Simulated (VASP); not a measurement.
Input of a VASP 6.6.1 run:

The input POSCAR:

```
YZn
1.0
    3.5285723233      0.0000000000      0.0000000000
    0.0000000000      3.5285723233      0.0000000000
    0.0000000000      0.0000000000      3.5285723233
Y Zn
1 1
Direct
    0.0000000000      0.0000000000      0.0000000000
    0.5000000000      0.5000000000      0.5000000000
```

Contents of INCAR.step1:

```
SYSTEM = YZn
PREC = Accurate
ENCUT = 520
ISMEAR = 0
SIGMA = 0.1
LREAL = .FALSE.
LASPH = .TRUE.
NELM = 60
NBANDS = 18
GGA = PE
ALGO = Normal
EDIFF = 1E-4
LWAVE = .TRUE.
LCHARG = .FALSE.
```

The input INCAR.step2:

```
SYSTEM = YZn
PREC = Accurate
ENCUT = 520
EDIFF = 1E-6
ISMEAR = 0
SIGMA = 0.1
LREAL = .FALSE.
LASPH = .TRUE.
NELM = 60
ALGO = Normal
ISIF = 2
LWAVE = .FALSE.
LCHARG = .FALSE.
METAGGA = R2SCAN
LMIXTAU = .TRUE.
NBANDS = 18
ISTART = 1
```

The input KPOINTS:

```
regular mesh
0
G
  12 12 12
  0 0 0
```

Potentials or basis: VASP PAW PBE potentials, release 64 (Y_sv, Zn).

The run is started by

```console
$ cat potpaw_PBE.64/Y_sv/POTCAR potpaw_PBE.64/Zn/POTCAR > POTCAR
$ cp INCAR.step1 INCAR
$ mpirun -np 1 vasp_std > vasp.out
$ cp INCAR.step2 INCAR
$ mpirun -np 1 vasp_std > vasp.out
```

Problem. Estimate the band gap on the k mesh.

Solution. Zero (an odd number of electrons rules out a gap without spin polarisation).

Problem. What does it give for the pressure?

Solution. 2.2 GPa.

Caveat: the PAW data sets were made with another functional, which shifts forces and pressure a little.

Time and hardware: the r2SCAN single point behind this (2 atoms in its input) took 6 min (wall time) on one MPI rank of Intel Xeon 8259CL. The host was shared with other jobs.
